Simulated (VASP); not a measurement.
Here is a VASP 6.6.1 calculation.

INCAR

```
SYSTEM = AuC
ALGO = Fast ; EDIFF = 1E-7
ENCUT = 520 ; GGA = PE
ISIF = 2 ; ISMEAR = 0
LASPH = .TRUE. ; LCHARG = .FALSE.
LREAL = .FALSE. ; LWAVE = .FALSE.
NBANDS = 14 ; NELM = 100
PREC = Accurate ; SIGMA = 0.1
```

KPOINTS

```
k-points
0
G
  9 9 6
  0 0 0
```

POSCAR

```
AuC
1.0
    2.7470376742      0.0000000000      0.0000000000
   -1.3735188371      2.3790044110      0.0000000000
    0.0000000000      0.0000000000      2.7287363349
Au C
1 1
Direct
    0.0000000000      0.0000000000      0.0000000000
    0.3333333300      0.6666666700      0.5000000000
```

Potentials or basis: VASP PAW PBE potentials, release 64 (Au, C).

Launch:

```console
$ cat potpaw_PBE.64/Au/POTCAR potpaw_PBE.64/C/POTCAR > POTCAR
$ mpirun -np 1 vasp_std > vasp.out
```

**Question.** Estimate the pressure.

**Answer.** 148.4 GPa.

**Question.** Estimate the band gap on the k mesh.

**Answer.** None (metal or under the smearing width).

Stress tensor (GPa, compression positive):
```
145.50   0.00   0.00
  0.00 145.50   0.00
  0.00   0.00 154.07
```

Caveat: the k mesh is coarse (spacing up to 0.38 Å⁻¹), so the values aren't converged; the cell as given lies far from equilibrium; so large a pressure means that the cell lies far from this level's equilibrium, or that cutoff or potentials fall short. Spin-orbit coupling is left out, which matters for the levels of Au.

The PBE single point behind this (2 atoms in its input) needed 15 s of wall time on one MPI rank of Intel Xeon Platinum 8259CL (Skylake/Cascade Lake). The host was shared with other jobs.
